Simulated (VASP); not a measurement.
# CrN (P4/nmm) in VASP: single point with PBEsol

Aim: the single point of CrN with PBEsol.

Program: VASP 6.6.1. These are calculated values, not measurements. Logs are shortened: lines on timing, memory, paths and dates and some standing lists are left out, and cuts for length are marked.

## 1. The cell of the first run

Symmetry: P4/nmm, No. 129, tetragonal system. The conventional cell has a = 2.932 Å, b = 2.932 Å, c = 4.135 Å, α = 90.00°, β = 90.00°, γ = 90.00°. Within 2.7 Å of Cr (site symmetry 4mm) lie 6 N at 2.05 to 2.09 Å. N (site symmetry 4mm) has 6 Cr at 2.05 to 2.09 Å within 2.7 Å.

## 2. Single point, PBEsol, collinear spin, antiferromagnetic start

The input, INCAR:

```
  ALGO = Normal
  EDIFF = 1E-7
  ENCUT = 520
  GGA = PS
  ISIF = 2
  ISMEAR = -1
  ISPIN = 2
  LASPH = T
  LCHARG = F
  LMAXMIX = 4
  LORBIT = 11
  LREAL = F
  LWAVE = F
  MAGMOM = 3 -3 -3 3 0 0 0 0
  NBANDS = 48
  NELM = 150
  PREC = Accurate
  SIGMA = 0.1
```

The input, KPOINTS:

```
k-points
0
Gamma
  8 8 4
```

The input, POSCAR:

```
CrN
1.0
    2.9323028812      0.0000000000      0.0000000000
    0.0000000000      2.9323028812      0.0000000000
    0.0000000000      0.0000000000      8.2693060001
Cr N
4 4
Direct
    0.0000000000      0.5000000000      0.8650885000
    0.5000000000      0.0000000000      0.1349115000
    0.0000000000      0.5000000000      0.3650315000
    0.5000000000      0.0000000000      0.6349685000
    0.5000000000      0.0000000000      0.8824915000
    0.0000000000      0.5000000000      0.1175085000
    0.5000000000      0.0000000000      0.3825135000
    0.0000000000      0.5000000000      0.6174865000
```

Potentials or basis: VASP PAW PBE potentials, release 64 (Cr_pv, N).

Run with:

```console
cat potpaw_PBE.64/Cr_pv/POTCAR potpaw_PBE.64/N/POTCAR > POTCAR
mpirun -np 1 vasp_std > vasp.out
```

OUTCAR:

```text
EDIFF = 1E-7
   ENCUT = 520
   GGA = PS
   ISIF = 2
   ISMEAR = -1
   ISPIN = 2
   LASPH = T
   LORBIT = 11
   LREAL = F
   NELM = 150
   PREC = Accurate

 ion  position               nearest neighbor table
   1  0.000  0.500  0.865-   8 2.05   5 2.08   5 2.08   5 2.08   5 2.08   6 2.09   4 2.81   4 2.81
                             4 2.81   4 2.81   2 3.05   2 3.05   2 3.05   2 3.05
   2  0.500  0.000  0.135-   7 2.05   6 2.08   6 2.08   6 2.08   6 2.08   5 2.09   3 2.81   3 2.81
                             3 2.81   3 2.81   1 3.05   1 3.05   1 3.05   1 3.05
   3  0.000  0.500  0.365-   6 2.05   7 2.08   7 2.08   7 2.08   7 2.08   8 2.09   2 2.81   2 2.81
                             2 2.81   2 2.81   4 3.05   4 3.05   4 3.05   4 3.05
   4  0.500  0.000  0.635-   5 2.05   8 2.08   8 2.08   8 2.08   8 2.08   7 2.09   1 2.81   1 2.81
                             1 2.81   1 2.81   3 3.05   3 3.05   3 3.05   3 3.05
   5  0.500  0.000  0.882-   4 2.05   1 2.08   1 2.08   1 2.08   1 2.08   2 2.09
   6  0.000  0.500  0.118-   3 2.05   2 2.08   2 2.08   2 2.08   2 2.08   1 2.09
   7  0.500  0.000  0.383-   2 2.05   3 2.08   3 2.08   3 2.08   3 2.08   4 2.09
   8  0.000  0.500  0.617-   1 2.05   4 2.08   4 2.08   4 2.08   4 2.08   3 2.09

  LATTYP: Found a simple tetragonal cell.
 ALAT       =     2.9323028812
 C/A-ratio  =     2.8200722555

  Lattice vectors:

 A1 = (   2.9323028812,   0.0000000000,   0.0000000000)
 A2 = (   0.0000000000,   2.9323028812,   0.0000000000)
 A3 = (   0.0000000000,   0.0000000000,   8.2693060001)

Analysis of symmetry for initial positions (statically):
=====================================================================
 Subroutine PRICEL returns:
 Original cell was already a primitive cell.

 Routine SETGRP: Setting up the symmetry group for a
 simple tetragonal supercell.

 Subroutine GETGRP returns: Found 16 space group operations
 (whereof  8 operations were pure point group operations)
 out of a pool of 16 trial point group operations.

The static configuration has the point symmetry D_2d.
 The point group associated with its full space group is D_4h.

Analysis of symmetry for dynamics (positions and initial velocities):
=====================================================================
 Subroutine PRICEL returns:
 Original cell was already a primitive cell.

 Routine SETGRP: Setting up the symmetry group for a
 simple tetragonal supercell.

 Subroutine GETGRP returns: Found 16 space group operations
 (whereof  8 operations were pure point group operations)
 out of a pool of 16 trial point group operations.

The dynamic configuration has the point symmetry D_2d.
 The point group associated with its full space group is D_4h.

Analysis of structural, dynamic, and magnetic symmetry:
=====================================================================
 Subroutine PRICEL returns:
 Original cell was already a primitive cell.

 Routine SETGRP: Setting up the symmetry group for a
 simple tetragonal supercell.

 Subroutine GETGRP returns: Found 16 space group operations
 (whereof  8 operations were pure point group operations)
 out of a pool of 16 trial point group operations.

The overall configuration has the point symmetry D_2d.
 The point group associated with its full space group is D_4h.

 Subroutine INISYM returns: Found 16 space group operations
 (whereof  8 operations are pure point group operations),
 and found     1 'primitive' translations

----------------------------------------------------------------------------------------

                                     Primitive cell

  volume of cell :      71.1028

  direct lattice vectors                    reciprocal lattice vectors
     2.932302881  0.000000000  0.000000000     0.341028891  0.000000000  0.000000000
     0.000000000  2.932302881  0.000000000     0.000000000  0.341028891  0.000000000
     0.000000000  0.000000000  8.269306000     0.000000000  0.000000000  0.120929132

  length of vectors
     2.932302881  2.932302881  8.269306000     0.341028891  0.341028891  0.120929132

  position of ions in fractional coordinates (direct lattice)
[... 76 lines left out ...]
   dimension x,y,z NGX =    24 NGY =   24 NGZ =   64
   dimension x,y,z NGXF=    48 NGYF=   48 NGZF=  128
   ions per type =               4   4
   NGX,Y,Z   is equivalent  to a cutoff of  13.61, 13.61, 12.87 a.u.
   NGXF,Y,Z  is equivalent  to a cutoff of  27.21, 27.21, 25.73 a.u.
 SYSTEM =  unknown system
   PREC   = accura    normal or accurate (medium, high low for compatibility)
   ISTART =      0    job   : 0-new  1-cont  2-samecut
   ICHARG =      2    charge: 1-file 2-atom 10-const
   ISPIN  =      2    spin polarized calculation?
   LNONCOLLINEAR =      F non collinear calculations
   LSORBIT =      F    spin-orbit coupling
   LASPH  =      T    aspherical Exc in radial PAW
   ENCUT  =  520.0 eV  38.22 Ry    6.18 a.u.   5.45  5.45 15.38*2*pi/ulx,y,z
   NELM   =    150;   NELMIN=  2; NELMDL= -5     # of ELM steps
   EDIFF  = 0.1E-06   stopping-criterion for ELM
   LREAL  =      F    real-space projection
   EDIFFG = 0.1E-05   stopping-criterion for IOM
   NSW    =      0    number of steps for IOM
   IBRION =     -1    ionic relax: 0-MD 1-quasi-New 2-CG
   NFREE  =      0    steps in history (QN), initial steepest desc. (CG)
   ISIF   =      2    stress and relaxation
   ISYM   =      2    0-nonsym 1-usesym 2-fastsym
   POTIM  = 0.5000    time-step for ionic-motion
   TEBEG  =    0.0;   TEEND  =   0.0 temperature during run
   PSTRESS=    0.0 pullay stress
   NELECT =      68.0000    total number of electrons
   NUPDOWN=      -1.0000    fix difference up-down
   EMIN   =  10.00;   EMAX   =-10.00  energy-range for DOS
   EFERMI =   0.00;   METHOD = LEGACY
   ISMEAR =    -1;   SIGMA  =   0.10  broadening in eV -4-tet -1-fermi 0-gaus
   EFERMI_NEDOS =   21; number of points for ismear=-14 and -15
   IALGO  =     38    algorithm
   IMIX   =      4    mixing-type and parameters
     AMIX     =   0.40;   BMIX     =  1.00
     AMIX_MAG =   1.60;   BMIX_MAG =  1.00
  volume/ion in A,a.u.               =       8.89        59.98
  Fermi-wavevector in a.u.,A,eV,Ry     =   1.612930  3.047996 35.396151  2.601544
  Thomas-Fermi vector in A             =   2.708081
   LORBIT       =     11    0 simple, 1 ext, 2 COOP (PROOUT), +10 PAW based schemes
   GGA     = PS    functional components
   LHFCALC =     F    Hartree Fock is set to
   AEXX    =    0.0000 exact exchange contribution
   IVDW    =     0    specifies the selected vdW correction
   LEPSILON=     F    determine dielectric tensor
   LRPA    =     F    only Hartree local field effects (RPA)
 spin polarized calculation
  energy-cutoff  :      520.00
  volume of cell :       71.10
 maximum number of plane-waves:      1959
 NGX is ok and might be reduce to    24
   NGX = 11   NGY = 11   NGZ = 31

 number of electron      68.0000018 magnetization       0.0000000

 number of electron      68.0000018 magnetization      -0.0000000

 Free energy of the ion-electron system (eV)
  ---------------------------------------------------
  ext. energy  EPLUGINS =         0.00000000
  ---------------------------------------------------
  free energy    TOTEN  =       -78.93168048 eV

  energy without entropy =      -78.68734484  energy(sigma->0) =      -78.80951266

 E-fermi :  10.4291     XC(G=0): -13.5741

 val. band max:       10.4178523687   @ k =   0.5000   0.5000   0.0000
 cond. band min:      10.4381403512   @ k =   0.5000   0.1250   0.0000
 fundamental gap:      0.0202879825
 Fermi energy:        10.4290816542

 spin component 1

 k-point     1 :       0.0000    0.0000    0.0000
  band No.  band energies     occupation
      1     -34.1649      1.00000
      2     -34.0132      1.00000
      3     -33.9976      1.00000
      4     -33.9976      1.00000
      5     -33.9211      1.00000
      6     -33.9211      1.00000
[... 1165 lines left out ...]
     45      14.4212      0.00000
     46      14.4218      0.00000

 [... further k-points ...]

 spin component 2

 k-point     1 :       0.0000    0.0000    0.0000
  band No.  band energies     occupation
      1     -34.1649      1.00000
      2     -34.0132      1.00000
      3     -33.9976      1.00000
      4     -33.9976      1.00000
      5     -33.9211      1.00000
      6     -33.9211      1.00000
[... 1165 lines left out ...]
     45      14.4212      0.00000
     46      14.4218      0.00000

 [... further k-points ...]

 [bands above 46 left out]

------------------------ aborting loop because EDIFF is reached ----------------------------------------

  FORCE on cell =-STRESS in cart. coord.  units (eV):
  Direction    XX          YY          ZZ          XY          YZ          ZX
  --------------------------------------------------------------------------------------
  -------------------------------------------------------------------------------------
  Total       -4.9258359     -4.9258359     -7.7576306      0.0000000     -0.0000000      0.0000000
  in kB     -110.9951000   -110.9951000   -174.8046415      0.0000000     -0.0000000      0.0000000
  external PRESSURE =    -132.2649472 kB  Pullay stress =       0.0000000 kB

 VOLUME and BASIS-vectors are now :
 -----------------------------------------------------------------------------
  energy-cutoff  :      520.00
  volume of cell :       71.10
      direct lattice vectors                 reciprocal lattice vectors
     2.932302881  0.000000000  0.000000000     0.341028891  0.000000000  0.000000000
     0.000000000  2.932302881  0.000000000     0.000000000  0.341028891  0.000000000
     0.000000000  0.000000000  8.269306000     0.000000000  0.000000000  0.120929132

 POSITION                                       TOTAL-FORCE (eV/Angst)
 -----------------------------------------------------------------------------------
      0.00000      1.46615      7.15368         0.000000      0.000000      0.846055
      1.46615      0.00000      1.11562        -0.000000      0.000000     -0.846055
      0.00000      1.46615      3.01856        -0.000000      0.000000      0.848213
      1.46615      0.00000      5.25075         0.000000      0.000000     -0.848213
      1.46615      0.00000      7.29759        -0.000000      0.000000     -0.505621
      0.00000      1.46615      0.97171         0.000000     -0.000000      0.505621
      1.46615      0.00000      3.16312         0.000000      0.000000     -0.508395
      0.00000      1.46615      5.10618         0.000000      0.000000      0.508395
 -----------------------------------------------------------------------------------
    total drift:                                0.000000      0.000000      0.000000

  FREE ENERGIE OF THE ION-ELECTRON SYSTEM (eV)
  ---------------------------------------------------
  free  energy   TOTEN  =       -78.9316804759 eV

  energy  without entropy=      -78.6873448394  energy(sigma->0) =      -78.80951266

 total charge

# of ion       s       p       d       tot
------------------------------------------
    1        0.288   6.353   4.222  10.863
    2        0.288   6.353   4.222  10.863
    3        0.288   6.353   4.222  10.863
    4        0.288   6.353   4.222  10.863
    5        1.234   2.457   0.000   3.691
    6        1.234   2.457   0.000   3.691
    7        1.234   2.457   0.000   3.691
    8        1.234   2.457   0.000   3.691
--------------------------------------------------
tot          6.088  35.240  16.887  58.216

 magnetization (x)

# of ion       s       p       d       tot
------------------------------------------
    1        0.011   0.013   2.148   2.172
    2       -0.011  -0.013  -2.148  -2.172
    3       -0.011  -0.013  -2.148  -2.172
    4        0.011   0.013   2.148   2.172
    5       -0.004  -0.027   0.000  -0.030
    6        0.004   0.027   0.000   0.030
    7        0.004   0.027   0.000   0.030
    8       -0.004  -0.027   0.000  -0.030
--------------------------------------------------
tot          0.000   0.000   0.000   0.000
```

It took 5.4 min on 1 thread of Intel Xeon Platinum 8375C at 2.90GHz (Ice Lake), shared host; peak memory 0.34 GiB.

What came out:

```
Free energy                                           : -78.9317 eV
Pressure                                              : -13.2 GPa
Largest force                                         : 0.848 eV/Å
Band gap on the k mesh                                : zero (filled and empty bands overlap)
Net moment                                            : 0.00 μB per cell
Site moments                                          : Cr +2.17, -2.17 (each value once); N -0.03, +0.03 (each value once) μB
Valence electrons inside the program's atomic spheres : Cr 10.86; N 3.69
```

Forces on the atoms (eV/Å):
```
Cr   0.000  0.000  0.846
Cr   0.000  0.000 -0.846
Cr   0.000  0.000  0.848
Cr   0.000  0.000 -0.848
N    0.000  0.000 -0.506
N    0.000  0.000  0.506
N    0.000  0.000 -0.508
N    0.000  0.000  0.508
```

Levels at points of the mesh, in eV from the Fermi level:
Spin up:
```
           k point  band 32  band 33  band 34  band 35  band 36  band 37
(0.00, 0.00, 0.00)    -1.66    -1.66    -1.21    -0.65    -0.63    -0.55
(0.50, 0.00, 0.00)    -0.56     0.05     0.05     1.28     1.28     1.33
(0.50, 0.50, 0.00)    -0.33    -0.30    -0.30    -0.02    -0.02    -0.01
(0.00, 0.00, 0.50)    -1.21    -0.97    -0.97    -0.63    -0.59     0.23
(0.50, 0.00, 0.50)    -0.66    -0.14    -0.14     1.24     1.24     1.35
(0.50, 0.50, 0.50)    -0.91    -0.30    -0.30     0.12     0.12     0.44
```
Spin down:
| k point | band 32 | band 33 | band 34 | band 35 | band 36 | band 37 |
| --- | --- | --- | --- | --- | --- | --- |
| (0.00, 0.00, 0.00) | -1.66 | -1.66 | -1.21 | -0.65 | -0.63 | -0.55 |
| (0.50, 0.00, 0.00) | -0.56 | 0.05 | 0.05 | 1.28 | 1.28 | 1.33 |
| (0.50, 0.50, 0.00) | -0.33 | -0.30 | -0.30 | -0.02 | -0.02 | -0.01 |
| (0.00, 0.00, 0.50) | -1.21 | -0.97 | -0.97 | -0.63 | -0.59 | 0.23 |
| (0.50, 0.00, 0.50) | -0.66 | -0.14 | -0.14 | 1.24 | 1.24 | 1.35 |
| (0.50, 0.50, 0.50) | -0.91 | -0.30 | -0.30 | 0.12 | 0.12 | 0.44 |

Caveat: the cell stands under tension; the PAW data sets were made with another functional, which shifts forces and pressure a little.
